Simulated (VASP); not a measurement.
# CdHg3 (Fm-3m) in VASP: notebook

CdHg3 is run at these levels: LDA; tasks: single point.

All numbers are computed with VASP 6.6.1; they aren't measurements. Logs are shortened: lines on timing, memory, paths and dates and some standing lists are left out, and cuts for length are marked.

**1. The cell of the first run**

It takes space group Fm-3m (No. 225, cubic). Conventional cell: a = 7.346 Å, b = 7.346 Å, c = 7.346 Å, α = 90.00°, β = 90.00°, γ = 90.00°. Cd (site symmetry m-3m) has 14 Hg at 3.18 to 3.67 Å within 4.2 Å. Within 4.2 Å of Hg (site symmetry -43m) lie 4 Cd at 3.18 Å and 10 Hg at 3.18 to 3.67 Å. Within 4.2 Å of Hg (site symmetry m-3m) lie 8 Hg at 3.18 Å and 6 Cd at 3.67 Å.

**2. Single point, LDA**

INCAR

```
SYSTEM = CdHg3
  ALGO = Normal
  EDIFF = 1E-6
  ENCUT = 500
  GGA = CA
  GGA_COMPAT = .FALSE.
  ISIF = 2
  ISMEAR = -1
  LASPH = .TRUE.
  LCHARG = .FALSE.
  LREAL = .FALSE.
  LWAVE = .FALSE.
  NBANDS = 32
  NELM = 120
  PREC = Accurate
  SIGMA = 0.1
```

KPOINTS

```
k-points
0
G
  5 5 5
  0 0 0
```

POSCAR

```
CdHg3
1.0
    0.0000000000      3.6728753800      3.6728753800
    3.6728753800      0.0000000000      3.6728753800
    3.6728753800      3.6728753800      0.0000000000
Cd Hg
1 3
Direct
    0.0000000000      0.0000000000      0.0000000000
    0.2500000000      0.2500000000      0.2500000000
    0.7500000000      0.7500000000      0.7500000000
    0.5000000000      0.5000000000      0.5000000000
```

Potentials or basis: VASP PAW LDA potentials, release 64 (Cd, Hg).

Command:

```console
cat potpaw_LDA.64/Cd/POTCAR potpaw_LDA.64/Hg/POTCAR > POTCAR
mpirun -np 1 vasp_std > vasp.out
```

OUTCAR:

```text
SYSTEM = CdHg3
   EDIFF = 1E-6
   ENCUT = 500
   GGA = CA
   ISIF = 2
   ISMEAR = -1
   LASPH = .TRUE.
   LREAL = .FALSE.
   NELM = 120
   PREC = Accurate

 ion  position               nearest neighbor table
   1  0.000  0.000  0.000-   3 3.18   3 3.18   2 3.18   2 3.18   3 3.18   2 3.18   3 3.18   2 3.18
                             4 3.67   4 3.67   4 3.67   4 3.67   4 3.67   4 3.67
   2  0.250  0.250  0.250-   1 3.18   1 3.18   4 3.18   4 3.18   4 3.18   4 3.18   1 3.18   1 3.18
                             3 3.67   3 3.67   3 3.67   3 3.67   3 3.67   3 3.67
   3  0.750  0.750  0.750-   4 3.18   4 3.18   1 3.18   1 3.18   4 3.18   1 3.18   4 3.18   1 3.18
                             2 3.67   2 3.67   2 3.67   2 3.67   2 3.67   2 3.67
   4  0.500  0.500  0.500-   2 3.18   2 3.18   3 3.18   3 3.18   3 3.18   3 3.18   2 3.18   2 3.18
                             1 3.67   1 3.67   1 3.67   1 3.67   1 3.67   1 3.67

  LATTYP: Found a face centered cubic cell.
 ALAT       =     7.3457507600

  Lattice vectors:

 A1 = (   0.0000000000,   3.6728753800,   3.6728753800)
 A2 = (   3.6728753800,   0.0000000000,   3.6728753800)
 A3 = (   3.6728753800,   3.6728753800,   0.0000000000)

Analysis of symmetry for initial positions (statically):
=====================================================================
 Subroutine PRICEL returns:
 Original cell was already a primitive cell.

 Routine SETGRP: Setting up the symmetry group for a
 face centered cubic supercell.

 Subroutine GETGRP returns: Found 48 space group operations
 (whereof 48 operations were pure point group operations)
 out of a pool of 48 trial point group operations.

The static configuration has the point symmetry O_h .

Analysis of symmetry for dynamics (positions and initial velocities):
=====================================================================
 Subroutine PRICEL returns:
 Original cell was already a primitive cell.

 Routine SETGRP: Setting up the symmetry group for a
 face centered cubic supercell.

 Subroutine GETGRP returns: Found 48 space group operations
 (whereof 48 operations were pure point group operations)
 out of a pool of 48 trial point group operations.

The dynamic configuration has the point symmetry O_h .

 Subroutine INISYM returns: Found 48 space group operations
 (whereof 48 operations are pure point group operations),
 and found     1 'primitive' translations

----------------------------------------------------------------------------------------

                                     Primitive cell
[... 80 lines left out ...]
   EDIFF  = 0.1E-05   stopping-criterion for ELM
   LREAL  =      F    real-space projection
   EDIFFG = 0.1E-04   stopping-criterion for IOM
   NSW    =      0    number of steps for IOM
   IBRION =     -1    ionic relax: 0-MD 1-quasi-New 2-CG
   NFREE  =      0    steps in history (QN), initial steepest desc. (CG)
   ISIF   =      2    stress and relaxation
   ISYM   =      2    0-nonsym 1-usesym 2-fastsym
   POTIM  = 0.5000    time-step for ionic-motion
   TEBEG  =    0.0;   TEEND  =   0.0 temperature during run
   PSTRESS=    0.0 pullay stress
   NELECT =      48.0000    total number of electrons
   NUPDOWN=      -1.0000    fix difference up-down
   EMIN   =  10.00;   EMAX   =-10.00  energy-range for DOS
   EFERMI =   0.00;   METHOD = LEGACY
   ISMEAR =    -1;   SIGMA  =   0.10  broadening in eV -4-tet -1-fermi 0-gaus
   EFERMI_NEDOS =   21; number of points for ismear=-14 and -15
   IALGO  =     38    algorithm
   IMIX   =      4    mixing-type and parameters
     AMIX     =   0.40;   BMIX     =  1.00
     AMIX_MAG =   1.60;   BMIX_MAG =  1.00
  volume/ion in A,a.u.               =      24.77       167.18
  Fermi-wavevector in a.u.,A,eV,Ry     =   1.285698  2.429617 22.490702  1.653020
  Thomas-Fermi vector in A             =   2.417817
   LORBIT       =      0    0 simple, 1 ext, 2 COOP (PROOUT), +10 PAW based schemes
   GGA     = CA    functional components
   LHFCALC =     F    Hartree Fock is set to
   AEXX    =    0.0000 exact exchange contribution
   IVDW    =     0    specifies the selected vdW correction
   LEPSILON=     F    determine dielectric tensor
   LRPA    =     F    only Hartree local field effects (RPA)
 non-spin polarized calculation
  energy-cutoff  :      500.00
  volume of cell :       99.09
 maximum number of plane-waves:      2565
 NGX is ok and might be reduce to    40
   NGX = 19   NGY = 19   NGZ = 19

 number of electron      48.0000005 magnetization

 Free energy of the ion-electron system (eV)
  ---------------------------------------------------
  ext. energy  EPLUGINS =         0.00000000
  ---------------------------------------------------
  free energy    TOTEN  =        -4.10359906 eV

  energy without entropy =       -4.06102666  energy(sigma->0) =       -4.08231286

 E-fermi :   1.9297     XC(G=0): -10.8664

 val. band max:        1.8605255347   @ k =   0.0000   0.0000   0.0000
 cond. band min:       1.9709635525   @ k =   0.4000   0.2000   0.0000
 fundamental gap:      0.1104380178
 Fermi energy:         1.9297404528

 k-point     1 :       0.0000    0.0000    0.0000
  band No.  band energies     occupation
      1      -6.5379      2.00000
      2      -6.5379      2.00000
      3      -6.5102      2.00000
      4      -6.5056      2.00000
      5      -6.5056      2.00000
      6      -6.5056      2.00000
[... 339 lines left out ...]
     31       9.2221      0.00000
     32      10.6576      0.00000

------------------------ aborting loop because EDIFF is reached ----------------------------------------

  FORCE on cell =-STRESS in cart. coord.  units (eV):
  Direction    XX          YY          ZZ          XY          YZ          ZX
  --------------------------------------------------------------------------------------
  -------------------------------------------------------------------------------------
  Total       -2.3475251     -2.3475251     -2.3475251      0.0000000      0.0000000     -0.0000000
  in kB      -37.9552840    -37.9552840    -37.9552840      0.0000000      0.0000000     -0.0000000
  external PRESSURE =     -37.9552840 kB  Pullay stress =       0.0000000 kB

 VOLUME and BASIS-vectors are now :
 -----------------------------------------------------------------------------
  energy-cutoff  :      500.00
  volume of cell :       99.09
      direct lattice vectors                 reciprocal lattice vectors
     0.000000000  3.672875380  3.672875380    -0.136133124  0.136133124  0.136133124
     3.672875380  0.000000000  3.672875380     0.136133124 -0.136133124  0.136133124
     3.672875380  3.672875380  0.000000000     0.136133124  0.136133124 -0.136133124

 POSITION                                       TOTAL-FORCE (eV/Angst)
 -----------------------------------------------------------------------------------
      0.00000      0.00000      0.00000         0.000000     -0.000000     -0.000000
      1.83644      1.83644      1.83644         0.000000      0.000000      0.000000
      5.50931      5.50931      5.50931        -0.000000     -0.000000     -0.000000
      3.67288      3.67288      3.67288         0.000000      0.000000     -0.000000
 -----------------------------------------------------------------------------------
    total drift:                               -0.000000      0.000000      0.000000

  FREE ENERGIE OF THE ION-ELECTRON SYSTEM (eV)
  ---------------------------------------------------
  free  energy   TOTEN  =        -4.1035990597 eV

  energy  without entropy=       -4.0610266632  energy(sigma->0) =       -4.08231286
```

It took 22 s on 1 thread of Intel Xeon (Emerald Rapids), shared host; peak memory 0.2 GiB.

Results:

```
Free energy            : -4.1036 eV
Pressure               : -3.8 GPa
Band gap on the k mesh : zero (bands 24 and 25 overlap by 4.04 eV)
```

Caveat: the cell stands under tension; spin-orbit coupling is left out, which moves the levels of the heavy elements.

**3. Single point, LDA**

INCAR

```
SYSTEM = CdHg3
ALGO = Normal
EDIFF = 1E-6
ENCUT = 500
GGA = CA
GGA_COMPAT = .False.
ISIF = 2
ISMEAR = -1
LASPH = .True.
LCHARG = .True.
LELF = .True.
LREAL = .False.
LVHAR = .True.
LWAVE = .False.
NBANDS = 32
NELM = 120
PREC = Accurate
SIGMA = 0.1
```

KPOINTS

```
k-points
0
Gamma
  3 3 3
  0 0 0
```

POSCAR is that of step 2.

Potentials or basis: VASP PAW LDA potentials, release 64 (Cd, Hg).

Command:

```console
cat potpaw_LDA.64/Cd/POTCAR potpaw_LDA.64/Hg/POTCAR > POTCAR
mpirun -np 1 vasp_std > vasp.out
```

Run time: 14 s. Hardware: 1 thread of Intel Xeon 8481C, shared host; peak memory 0.2 GiB.

The run converged. Its results:

```yaml
Free_energy: -3.5673 eV
Pressure: -2.9 GPa
Band_gap_on_the_k_mesh: zero (bands 24 and 25 overlap by 3.63 eV)
```

Levels at points of the mesh, in eV from the Fermi level:
```tsv
k point	band 21	band 22	band 23	band 24	band 25	band 26
(0.00, 0.00, 0.00)	-5.50	-0.46	0.28	3.41	3.41	3.41
```

Caveat: the k points lie up to 0.49 Å⁻¹ apart, too coarse for converged energies and pressures of a metal; spin-orbit coupling is left out, which moves the levels of the heavy elements.

The gap in the log of VASP goes by the Fermi energy; the results here count the filled bands.